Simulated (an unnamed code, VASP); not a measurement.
# BaF2 (Frankdicksonite): VASP beside the unnamed code, part 2 of 2

Aim: how closely do two programs agree when they are given the same cell, functional and k mesh? The cell is taken from a series of runs on this material, whose earlier steps may have relaxed, scaled, displaced or heated it; both programs get it as it stands.

VASP 6.6.1 and the unnamed code.

So far: Starting point; VASP: zone-centre phonons, PBE.

### 3. The unnamed code: zone-centre phonons, PBE

Level of this step: the unnamed code beside VASP: Kohn-Sham DFT, plane waves, PBE (unnamed code).

The unnamed code runs on its default PAW (the set named soft_2) files.

The same cell, functional and mesh now go to the unnamed code, which takes its cutoff from its data sets.

Contents of input.yaml:

```yaml
crystal:
  lattice:
    - [0.0, 3.1231927543, 3.1231927543]
    - [3.1231927543, 0.0, 3.1231927543]
    - [3.1231927543, 3.1231927543, 0.0]
  atoms:
    - { symbol: Ba, position: [0.0, 0.0, 0.0] }
    - { symbol: F, position: [0.25, 0.25, 0.25] }
    - { symbol: F, position: [0.75, 0.75, 0.75] }
kpoints:
  mp_grid: { grid: [6, 6, 6] }
hamiltonian:
  xc: pbe
scf:
  occupations: { method: fixed }
output:
  eigenvalues: true
phonons:
  method: dfpt
  qmesh: [2, 2, 2]
  temperatures: { t_max: 1000, t_step: 50 }
  qpath:
    path:
      - [[0.0, 0.0, 0.0], [0.5, 0.0, 0.5], [0.625, 0.25, 0.625]]
      - [[0.375, 0.375, 0.75], [0.0, 0.0, 0.0], [0.5, 0.5, 0.5], [0.5, 0.25, 0.75], [0.5, 0.0, 0.5]]
    npoints: 10
  non_analytic_term:
    high_frequency_dielectric_tensor: [[2.3399, 0.0, 0.0], [0.0, 2.3399, 0.0], [0.0, 0.0, 2.3399]]
    born_effective_charges:
      - { species: Ba, tensor: [[2.5889, 0.0, 0.0], [0.0, 2.5889, 0.0], [0.0, 0.0, 2.5889]] }
      - { species: F, tensor: [[-1.2945, 0.0, 0.0], [0.0, -1.2945, 0.0], [0.0, 0.0, -1.2945]] }
      - { species: F, tensor: [[-1.2945, 0.0, 0.0], [0.0, -1.2945, 0.0], [0.0, 0.0, -1.2945]] }
    source: "zone-centre run at this cell"
```

Launch:

```bash
$ dft run input.yaml --threads 4 --pin off --max-ram 7168MiB --backend cpu --events-out ev --progress --plain --runs-dir out
```

Numbers of over 12 decimals in the logs are rounded to 6 here.

Log:

```text
Warning: phonons: the dynamical matrix that this run interpolates holds no multipole term above the dipole-dipole one, and a site of this crystal is no centre of inversion, so its interpolated transverse optical and acoustic branches and sound speeds can stay off near Gamma, and the density of states and the thermodynamics with them. What a run solves at a wave vector of phonons.qpoints, Gamma apart, where the deck admits one, is free of this, and under fd what a larger phonons.supercell samples
Engine: dft, aarch64-unknown-linux-gnu
Pseudopotentials: kind: paw
Pseudopotential: Ba, paw, valence charge 10, recommended cutoff 420 eV (normal), Ba.paw
Pseudopotential: F, paw, valence charge 7, recommended cutoff 420 eV (normal), F.paw
Functional definition: PBE
  parameter kappa = 0.804
  parameter beta = 0.066725
  exchange = pbe_x(kappa = kappa, mu = beta*pi^2/3)
  correlation = pbe_c(beta = beta)
Crystal: 3 atoms, lattice volume = 60.929 Å³
Basis set: ecut = 420 eV, 1243 PW (Γ), exchange–correlation on 60×60×60 points (8 copies of the dense FFT grid, shifted against one another)
Bands: 16, of which v1, the nominal top of the filled ones, is band 12 counted from 1 (11 counted from 0)
Symmetry: 48 space group operations
k-points: 16 of 216
Non-local potential: Ba, projectors of the file, l = 0: 3, l = 1: 2, l = 2: 2, l = 3: 2
Non-local potential: F, projectors of the file, l = 0: 2, l = 1: 2, l = 2: 1
PAW form: soft (Blöchl's): semilocal exchange-correlation on the pseudo side does not see the compensation charge
PAW one-centre angular grid: Ba, 194 points (default); XC on 64 Gauss nodes
PAW one-centre angular grid: F, 110 points (default); XC on 64 Gauss nodes
Initial density: superposition of atomic densities (neutral atoms: chi_scale 0, normalization atom), corrected by the library's trained network
Initial wavefunctions: pseudopotential atomic-orbital guess
Functional: x = pbe(κ = 0.804, μ = 0.219515), c = pbe(β = 0.066725)
SCF iter   1: F=—  HF=-7572.408833 eV  |F-HF|=—  |Δ(HF+E_count)|=         —  Δρ=7.53e-4  dr2=3.36e-4  ethr=1.77e-3  ⟨swp⟩=5.0  Hψ=1334  notcnv=0  defer=23
preconditioner: auto → none  [insulator: Δε(μ)=6.740 eV  Ē_g=16.639 eV  n_scr=14 (ndim 8)  ℏωp=23.3 eV  f_vac=0.138  ε∞_Penn≈3.0]
SCF iter   2: F=—  HF=-7572.409395 eV  |F-HF|=—  |Δ(HF+E_count)|=   5.62e-4  Δρ=1.11e-3  dr2=5.01e-4  ethr=1.40e-6  ⟨swp⟩=2.1  Hψ=614  notcnv=0  defer=28
SCF iter   3: F=—  HF=-7572.409323 eV  |F-HF|=—  |Δ(HF+E_count)|=   7.27e-5  Δρ=2.69e-4  dr2=3.13e-5  ethr=1.40e-6  ⟨swp⟩=2.0  Hψ=375  notcnv=0  defer=26
SCF iter   4: F=—  HF=-7572.409406 eV  |F-HF|=—  |Δ(HF+E_count)|=   8.36e-5  Δρ=1.55e-4  dr2=1.29e-5  ethr=1.30e-7  ⟨swp⟩=2.1  Hψ=446  notcnv=0  defer=27
SCF iter   5: F=—  HF=-7572.409403 eV  |F-HF|=—  |Δ(HF+E_count)|=   3.64e-6  Δρ=6.37e-5  dr2=2.06e-6  ethr=5.38e-8  ⟨swp⟩=2.5  Hψ=339  notcnv=0  defer=16
SCF iter   6: F=—  HF=-7572.409403 eV  |F-HF|=—  |Δ(HF+E_count)|=   7.14e-7  Δρ=2.67e-5  dr2=3.88e-7  ethr=8.59e-9  ⟨swp⟩=2.2  Hψ=325  notcnv=0  defer=11
SCF iter   7: F=—  HF=-7572.409403 eV  |F-HF|=—  |Δ(HF+E_count)|=   9.82e-8  Δρ=6.67e-6  dr2=2.49e-8  ethr=1.62e-9  ⟨swp⟩=2.0  Hψ=352  notcnv=0  defer=11
SCF iter   8: F=—  HF=-7572.409403 eV  |F-HF|=—  |Δ(HF+E_count)|=   7.03e-9  Δρ=1.20e-6  dr2=7.87e-10  ethr=1.04e-10  ⟨swp⟩=2.0  Hψ=351  notcnv=0  defer=11
SCF iter   9: F=—  HF=-7572.409403 eV  |F-HF|=—  |Δ(HF+E_count)|=  2.24e-10  Δρ=2.26e-7  dr2=2.58e-11  ethr=3.28e-12  ⟨swp⟩=2.0  Hψ=399  notcnv=0  defer=11
SCF iter  10: F=-7572.409403 eV  HF=-7572.409403 eV  |F-HF|=9.09e-13  |Δ(HF+E_count)|=  1.00e-11  Δρ=4.55e-9  dr2=8.76e-15  ethr=1.00e-12  ⟨swp⟩=9.1  Hψ=1794  notcnv=0
SCF 1 converged in 10 iterations: F = -7572.409403 eV  dr2 = 8.76e-15
  greatest PAW one-centre occupation: 0.955 electrons in one spin orbital (limit 2), on the Ba atom at site 0 (counted from 0), in its partial waves of l = 0
NSCF: frozen V_eff on 16 k-points
NSCF: frozen V_eff on 30 k-points
DFPT response loops at q = (0, 0, 0) (fractional): preconditioner auto → none (the input reference at scf.mixing.eps_inf says where Resta's filter doesn't serve); β = 0.50; Broyden in place of MSR1
NSCF: frozen V_eff on 136 k-points
DFPT response loops at q = (0, 0, -0.5) (fractional): mixed as the last ones told, above
NSCF: frozen V_eff on 92 k-points
DFPT response loops at q = (0, -0.5, -0.5) (fractional): mixed as the last ones told, above
SCF converged after 10 iterations
Free energy (F): -7572.409403 eV
Harris-Foulkes:  -7572.409403 eV  (|F-HF|=9.09e-13)
Internal energy: -7572.409403 eV  (E = F + TS)
E sigma→0 (E₀):  -7572.409403 eV
Fermi energy:    2.909883 eV
--- Per-component energies (eV) ---
  E_band       = -106.683688
  E_kinetic    = 583.081848
  E_local      = -1565.693180  (includes V_loc(G=0)·N_el)
  E_nonlocal   = 203.423150
  E_hartree    = 591.463148
  E_xc         = -329.906609
  E_vxc        = -342.932380  (∫ρ·V_xc dr)
  E_paw        = -5626.503374  (= ΣΔE_a)
  E_vpaw       = -167.493537  (= ΣTr[D̂ρ^β])
  E_aug_tail   = 0.004121  (compensation charges beyond the density's cutoff)
  E_ewald      = -1428.278506
  E_smearing   = -0.000000  (= −TS)
  E_closure    = 0.000000  (closes the sum)
  Σ components = -7572.409403   (vs F -7572.409403, Δ=0.00e0)
--- Band table (eV; the first three rows and the last of 16) ---
  k-point 0: bands = [... 8 lower, 1.5172, 2.8424, 2.8424, 2.8424, 9.6567, 12.1106, 12.1106, 14.2051]
  k-point 1: bands = [... 8 lower, 1.7761, 2.6750, 2.8098, 2.8098, 10.2407, 12.0829, 12.0829, 13.8745]
  k-point 2: bands = [... 8 lower, 2.2940, 2.4142, 2.7619, 2.7619, 11.3132, 12.0741, 12.0741, 13.1607]
  k-point 15: bands = [... 8 lower, 2.5861, 2.5938, 2.6373, 2.7553, 10.3828, 12.2702, 12.8702, 13.3762]
--- Phonons (Γ-DFPT): 2 representative perturbations + reference (Σ response iterations 7) ---
  ASR residual: 1.144e-5 → 0.000e0 eV/Å²; symmetrization residual: 4.561e-7 eV/Å²
  ASR residual per site (eV/Å²): 1.09e-5 1.14e-5 1.14e-5
  Γ frequencies (cm⁻¹): 0.00 0.00 0.00 163.84 163.84 163.84 229.67 229.67 229.67
--- Phonons (arbitrary-q DFPT): 3 irreducible q on the 2×2×2 mesh ---
  q = [0.0000, 0.0000, 0.0000] (star 1, of the zone-centre solve; hermiticity 3.11e-7, symmetrization 3.29e-13): -0.00 -0.00 0.00 163.84 163.84 163.84 229.67 229.67 229.67
  q = [0.0000, 0.0000, -0.5000] (star 4, 2 solved perturbations on 68 of 216 k-point pairs; hermiticity 9.82e-8, symmetrization 1.31e-13): 64.83 64.83 134.13 183.40 183.40 205.60 205.60 214.29 274.05
  q = [0.0000, -0.5000, -0.5000] (star 3, 4 solved perturbations in 152 linear systems a pass and spin channel, the states on 46 of 216 k-point pairs; hermiticity 1.15e-7, symmetrization 7.54e-14): 87.45 87.45 126.40 149.11 158.03 158.03 218.49 218.49 306.09
  sum rule: each row above includes the acoustic sum rule's correction from the zone centre's row sums; it moved no ω² by more than (0.40 cm⁻¹)²
  mesh force constants: q→R imaginary residual 2.21e-17; ASR residual 1.144e-5 → 0.000e0 eV/Å²; symmetrization residual 4.441e-15 eV/Å²
  interpolated dispersion: 63 rows × 9 modes
  density of states and harmonic sums: on the 18×18×18 q-mesh, interpolated from the force constants of a 2×2×2 supercell (with the dipole–dipole term of supplied tensors)
  largest difference from the sums on the solved wave vectors: F 6.67e-2 eV, S 9.91e-5 and C_V 3.21e-5 eV/K
  zero-point energy: 0.094374 eV/cell   skipped modes (ω ≤ 0): 3   left out of the sums: 5.72e-5 of the cell's modes: C_V's classical limit lies that fraction below 3 k_B per atom; for a crystal, a wire or a layer, F and S can be off by more, and a phonons.interpolated_qmesh denser along its periods is the remedy for the sampling
```

Wall time 11 s (4 threads of Arm Neoverse V1, shared host); peak memory 0.52 GiB.

The column dr2 measures how far the density is from self-consistency, as an energy; F and HF (Harris–Foulkes) agree once it is small.

### 4. Side by side

Known differences besides the potentials themselves: fixed occupations in the unnamed code, narrow Gaussian smearing in VASP; VASP's run holds the zone centre alone; the cutoff is 420 eV in the unnamed code and 600 eV in VASP. Total energies have different zeros and are not compared.

The two programs side by side:

```csv
quantity,unnamed code,VASP,difference
optical mode 1 to 3 (cm⁻¹),163.8,179.2,-8.57 %
optical mode 4 to 6 (cm⁻¹),229.7,244.0,-5.86 %
```

Modes are paired by rising frequency, not by their patterns, so a pair may set unlike modes beside each other; they are those without the splitting of longitudinal modes.

### 5. Summary of results

| Quantity | Value |
| --- | --- |
| r.m.s. difference of the optical zone-centre modes, each program's sorted by frequency (zone-centre phonons, PBE) | 15 cm⁻¹ |
| difference in optical mode 1 to 3 (zone-centre phonons, PBE) | -8.6 % |

What this shows: The r.m.s. difference of the optical zone-centre modes, each program's sorted by frequency is 15 cm⁻¹ (zone-centre phonons, PBE). Among the rows given in per cent, the largest difference of the zone-centre phonons, PBE pair is in optical mode 1 to 3, -8.6 %. What causes the difference of the zone-centre phonons, PBE pair stays open here. How closely two codes agree says nothing of how well the functional describes the real material.

[Lines on the potential files, build, host, timing and source positions are cut from VASP's logs without a mark.]

[Logs are printed without paths, hosts, clocks, repeated set-up lines and the standing remarks that a program may print on its own settings, such as how far it seeks lower states.]

[Hosts, paths, dates, database ids (printed as entryN), source tags and the programs' standing remarks are cut or masked in the printed files.]

[VASP runs that did not converge can be left out without a line of their own.]
